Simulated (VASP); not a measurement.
# MgTl (R-3m) in VASP: notebook, part 2 of 3

VASP 6.6.1. The steps go on from the part before.

## 4. Single point, PBEsol

The input, INCAR:

```
  PREC = Accurate
  ENCUT = 520
  EDIFF = 1E-6
  ISMEAR = 0
  SIGMA = 0.15
  LREAL = F
  LASPH = T
  NELM = 100
  ALGO = Fast
  ISIF = 2
  LWAVE = F
  LCHARG = T
  GGA = PS
  LELF = T
  LVHAR = T
  NBANDS = 14
```

The input, KPOINTS:

```
regular mesh
0
Gamma
  14 14 14
```

The input, POSCAR:

```
MgTl
1.0
    3.6846635251      0.4430240602      0.4430240602
    0.4430240602      3.6846635251      0.4430240602
    0.4430240602      0.4430240602      3.6846635251
Mg Tl
1 1
Direct
    0.0000000000      0.0000000000      0.0000000000
    0.5000000000      0.5000000000      0.5000000000
```

Potentials or basis: VASP PAW PBE potentials, release 64 (Mg, Tl_d).

Command:

```sh
cat potpaw_PBE.64/Mg/POTCAR potpaw_PBE.64/Tl_d/POTCAR > POTCAR
mpirun -np 1 vasp_std > vasp.out
```

OUTCAR:

```text
PREC = Accurate
   ENCUT = 520
   EDIFF = 1E-6
   ISMEAR = 0
   LREAL = F
   LASPH = T
   NELM = 100
   ISIF = 2
   GGA = PS

 ion  position               nearest neighbor table
   1  0.000  0.000  0.000-   2 2.96   2 2.96   2 2.96   2 2.96   2 2.96   2 2.96
   2  0.500  0.500  0.500-   1 2.96   1 2.96   1 2.96   1 2.96   1 2.96   1 2.96

  LATTYP: Found a trigonal (rhomboedric) cell.
 ALAT       =     3.7375507928
 COS(alpha) =     0.2477620922

  Lattice vectors:

 A1 = (   3.6846635251,   0.4430240602,   0.4430240602)
 A2 = (   0.4430240602,   3.6846635251,   0.4430240602)
 A3 = (   0.4430240602,   0.4430240602,   3.6846635251)

Analysis of symmetry for initial positions (statically):
=====================================================================
 Subroutine PRICEL returns:
 Original cell was already a primitive cell.

 Routine SETGRP: Setting up the symmetry group for a
 trigonal (rhombohedral) supercell.

 Subroutine GETGRP returns: Found 12 space group operations
 (whereof 12 operations were pure point group operations)
 out of a pool of 12 trial point group operations.

The static configuration has the point symmetry D_3d.

Analysis of symmetry for dynamics (positions and initial velocities):
=====================================================================
 Subroutine PRICEL returns:
 Original cell was already a primitive cell.

 Routine SETGRP: Setting up the symmetry group for a
 trigonal (rhombohedral) supercell.

 Subroutine GETGRP returns: Found 12 space group operations
 (whereof 12 operations were pure point group operations)
 out of a pool of 12 trial point group operations.

The dynamic configuration has the point symmetry D_3d.

 Subroutine INISYM returns: Found 12 space group operations
 (whereof 12 operations are pure point group operations),
 and found     1 'primitive' translations

----------------------------------------------------------------------------------------

                                     Primitive cell

  volume of cell :      48.0301

  direct lattice vectors                    reciprocal lattice vectors
     3.684663525  0.443024060  0.443024060     0.278585357 -0.029900523 -0.029900523
     0.443024060  3.684663525  0.443024060    -0.029900523  0.278585357 -0.029900523
     0.443024060  0.443024060  3.684663525    -0.029900523 -0.029900523  0.278585357

  length of vectors
     3.737550793  3.737550793  3.737550793     0.281776300  0.281776300  0.281776300

  position of ions in fractional coordinates (direct lattice)
     0.000000000  0.000000000  0.000000000
     0.500000000  0.500000000  0.500000000

  ion indices of the primitive-cell ions
   primitive index   ion index
                 1           1
                 2           2

----------------------------------------------------------------------------------------

 KPOINTS: regular mesh

Automatic generation of k-mesh.
 Grid dimensions read from file:
 generate k-points for:   14   14   14

 Generating k-lattice:

  Cartesian coordinates                     Fractional coordinates (reciprocal lattice)
[... 41 lines left out ...]
 [... further k-points ...]
   k-points           NKPTS =    288   k-points in BZ     NKDIM =    288   number of bands    NBANDS=     14
   number of dos      NEDOS =    301   number of ions     NIONS =      2
   total plane-waves  NPLWV =  21952
   dimension x,y,z NGX =    28 NGY =   28 NGZ =   28
   dimension x,y,z NGXF=    56 NGYF=   56 NGZF=   56
   ions per type =               1   1
   NGX,Y,Z   is equivalent  to a cutoff of  12.45, 12.45, 12.45 a.u.
   NGXF,Y,Z  is equivalent  to a cutoff of  24.91, 24.91, 24.91 a.u.
 SYSTEM =  unknown system
   PREC   = accura    normal or accurate (medium, high low for compatibility)
   ISTART =      0    job   : 0-new  1-cont  2-samecut
   ICHARG =      2    charge: 1-file 2-atom 10-const
   ISPIN  =      1    spin polarized calculation?
   LNONCOLLINEAR =      F non collinear calculations
   LSORBIT =      F    spin-orbit coupling
   LASPH  =      T    aspherical Exc in radial PAW
   ENCUT  =  520.0 eV  38.22 Ry    6.18 a.u.   6.95  6.95  6.95*2*pi/ulx,y,z
   NELM   =    100;   NELMIN=  2; NELMDL= -5     # of ELM steps
   EDIFF  = 0.1E-05   stopping-criterion for ELM
   LREAL  =      F    real-space projection
   EDIFFG = 0.1E-04   stopping-criterion for IOM
   NSW    =      0    number of steps for IOM
   IBRION =     -1    ionic relax: 0-MD 1-quasi-New 2-CG
   NFREE  =      0    steps in history (QN), initial steepest desc. (CG)
   ISIF   =      2    stress and relaxation
   ISYM   =      2    0-nonsym 1-usesym 2-fastsym
   POTIM  = 0.5000    time-step for ionic-motion
   TEBEG  =    0.0;   TEEND  =   0.0 temperature during run
   PSTRESS=    0.0 pullay stress
   NELECT =      15.0000    total number of electrons
   NUPDOWN=      -1.0000    fix difference up-down
   EMIN   =  10.00;   EMAX   =-10.00  energy-range for DOS
   EFERMI =   0.00;   METHOD = LEGACY
   ISMEAR =     0;   SIGMA  =   0.15  broadening in eV -4-tet -1-fermi 0-gaus
   EFERMI_NEDOS =   21; number of points for ismear=-14 and -15
   IALGO  =     68    algorithm
   IMIX   =      4    mixing-type and parameters
     AMIX     =   0.40;   BMIX     =  1.00
     AMIX_MAG =   1.60;   BMIX_MAG =  1.00
  volume/ion in A,a.u.               =      24.02       162.06
  Fermi-wavevector in a.u.,A,eV,Ry     =   1.110710  2.098938 16.785202  1.233678
  Thomas-Fermi vector in A             =   2.247265
   LORBIT       =      0    0 simple, 1 ext, 2 COOP (PROOUT), +10 PAW based schemes
   GGA     = PS    functional components
   LHFCALC =     F    Hartree Fock is set to
   AEXX    =    0.0000 exact exchange contribution
   IVDW    =     0    specifies the selected vdW correction
   LEPSILON=     F    determine dielectric tensor
   LRPA    =     F    only Hartree local field effects (RPA)
 non-spin polarized calculation
 RMM-DIIS sequential band-by-band and
 Gauss-broadening in eV      SIGMA  =   0.15
  energy-cutoff  :      520.00
  volume of cell :       48.03
 maximum number of plane-waves:      1324
   NGX = 13   NGY = 13   NGZ = 13

 number of electron      15.0000005 magnetization

 Free energy of the ion-electron system (eV)
  ---------------------------------------------------
  ext. energy  EPLUGINS =         0.00000000
  ---------------------------------------------------
  free energy    TOTEN  =        -4.37537244 eV

  energy without entropy =       -4.36654171  energy(sigma->0) =       -4.37095708

 E-fermi :   5.3045     XC(G=0):  -9.8179

 val. band max:        5.2850216845   @ k =  -0.2143   0.5000   0.0714
 cond. band min:       5.3064591415   @ k =  -0.2857   0.2857   0.2857
 fundamental gap:      0.0214374570
 Fermi energy:         5.3045437541

 k-point     1 :       0.0000    0.0000    0.0000
  band No.  band energies     occupation
      1      -6.4357      2.00000
      2      -6.4357      2.00000
      3      -6.2641      2.00000
      4      -6.2641      2.00000
      5      -6.1543      2.00000
      6      -4.2152      2.00000
      7       7.7616      0.00000
      8       7.7616      0.00000
      9       9.5438      0.00000
     10       9.6408      0.00000
     11      11.3128      0.00000
     12      11.3128      0.00000
     13      15.5424      0.00000
     14      15.7983      0.00000
[... 377 lines left out ...]
      1      -6.4175      2.00000
      2      -6.3380      2.00000
      3      -6.2906      2.00000
      4      -6.2718      2.00000
      5      -6.1706      2.00000
      6      -3.1743      2.00000
      7       3.8314      2.00000
      8       7.3076      0.00000
      9       8.7418      0.00000
     10      10.1151      0.00000
     11      12.3370      0.00000
     12      13.2159      0.00000
     13      13.8511      0.00000
     14      14.3531      0.00000

 [... further k-points ...]

------------------------ aborting loop because EDIFF is reached ----------------------------------------

  FORCE on cell =-STRESS in cart. coord.  units (eV):
  Direction    XX          YY          ZZ          XY          YZ          ZX
  --------------------------------------------------------------------------------------
  -------------------------------------------------------------------------------------
  Total        0.4070148      0.4070148      0.4070148     -0.4762509     -0.4762509     -0.4762509
  in kB       13.5771176     13.5771176     13.5771176    -15.8866813    -15.8866813    -15.8866813
  external PRESSURE =      13.5771176 kB  Pullay stress =       0.0000000 kB

 VOLUME and BASIS-vectors are now :
 -----------------------------------------------------------------------------
  energy-cutoff  :      520.00
  volume of cell :       48.03
      direct lattice vectors                 reciprocal lattice vectors
     3.684663525  0.443024060  0.443024060     0.278585357 -0.029900523 -0.029900523
     0.443024060  3.684663525  0.443024060    -0.029900523  0.278585357 -0.029900523
     0.443024060  0.443024060  3.684663525    -0.029900523 -0.029900523  0.278585357

 POSITION                                       TOTAL-FORCE (eV/Angst)
 -----------------------------------------------------------------------------------
      0.00000      0.00000      0.00000        -0.000000      0.000000      0.000000
      2.28536      2.28536      2.28536         0.000000     -0.000000     -0.000000
 -----------------------------------------------------------------------------------
    total drift:                                0.000000      0.000000      0.000000

  FREE ENERGIE OF THE ION-ELECTRON SYSTEM (eV)
  ---------------------------------------------------
  free  energy   TOTEN  =        -4.3753724374 eV

  energy  without entropy=       -4.3665417140  energy(sigma->0) =       -4.37095708
```

OSZICAR:

```text
N       E                     dE             d eps       ncg     rms          rms(c)
DAV:   1     0.562753746018E+02    0.56275E+02   -0.72553E+03  8440   0.902E+02
DAV:   2    -0.346326117020E+01   -0.59739E+02   -0.57630E+02  9750   0.198E+02
DAV:   3    -0.446465024618E+01   -0.10014E+01   -0.99953E+00  9822   0.224E+01
DAV:   4    -0.447043882212E+01   -0.57886E-02   -0.57883E-02  9494   0.188E+00
DAV:   5    -0.447052191163E+01   -0.83090E-04   -0.83089E-04  9846   0.218E-01    0.238E+00
RMM:   6    -0.439924536087E+01    0.71277E-01   -0.83503E-02  8081   0.213E+00    0.152E+00
RMM:   7    -0.437751702941E+01    0.21728E-01   -0.42111E-02  8194   0.172E+00    0.694E-01
RMM:   8    -0.437541459388E+01    0.21024E-02   -0.58792E-03  8378   0.575E-01    0.588E-02
RMM:   9    -0.437537665678E+01    0.37937E-04   -0.85330E-04  8938   0.241E-01    0.575E-02
RMM:  10    -0.437536999124E+01    0.66655E-05   -0.15906E-04  9347   0.984E-02    0.992E-03
RMM:  11    -0.437537264550E+01   -0.26543E-05   -0.32618E-05  9677   0.383E-02    0.353E-03
RMM:  12    -0.437537243736E+01    0.20813E-06   -0.39771E-06  7373   0.122E-02
   1 F= -.43753724E+01 E0= -.43709571E+01  d E =-.883072E-02
```

stdout:

```text
POSCAR found type information on POSCAR MgTl
 POSCAR found :  2 types and       2 ions
 scaLAPACK will be used
 -----------------------------------------------------------------------------
|                                                                             |
|                                                                             |
|     You enforced a specific xc type in the INCAR file but a different       |
|     I HOPE YOU KNOW WHAT YOU ARE DOING!                                     |
|                                                                             |
 -----------------------------------------------------------------------------

 LDA part: xc-table for (Slater+PW92), standard interpolation
 POSCAR, INCAR and KPOINTS ok, starting setup
 FFT: planning ... GRIDC
 FFT: planning ... GRID_SOFT
 FFT: planning ... GRID
 WAVECAR not read
 entering main loop
```

It took 67 s on 1 thread of Intel Xeon 6975P-C (Granite Rapids), shared host; peak memory 0.33 GiB.

Results:

| Item | Value |
| --- | --- |
| Free energy | -4.3754 eV |
| Pressure | 1.4 GPa |

Stress tensor (GPa, compression positive):
```
 1.36 -1.59 -1.59
-1.59  1.36 -1.59
-1.59 -1.59  1.36
```

Caveat: the PAW data sets were made with another functional, which shifts forces and pressure a little; spin-orbit coupling is left out, which moves the levels of the heavy elements.

[end of part 2 of 3]
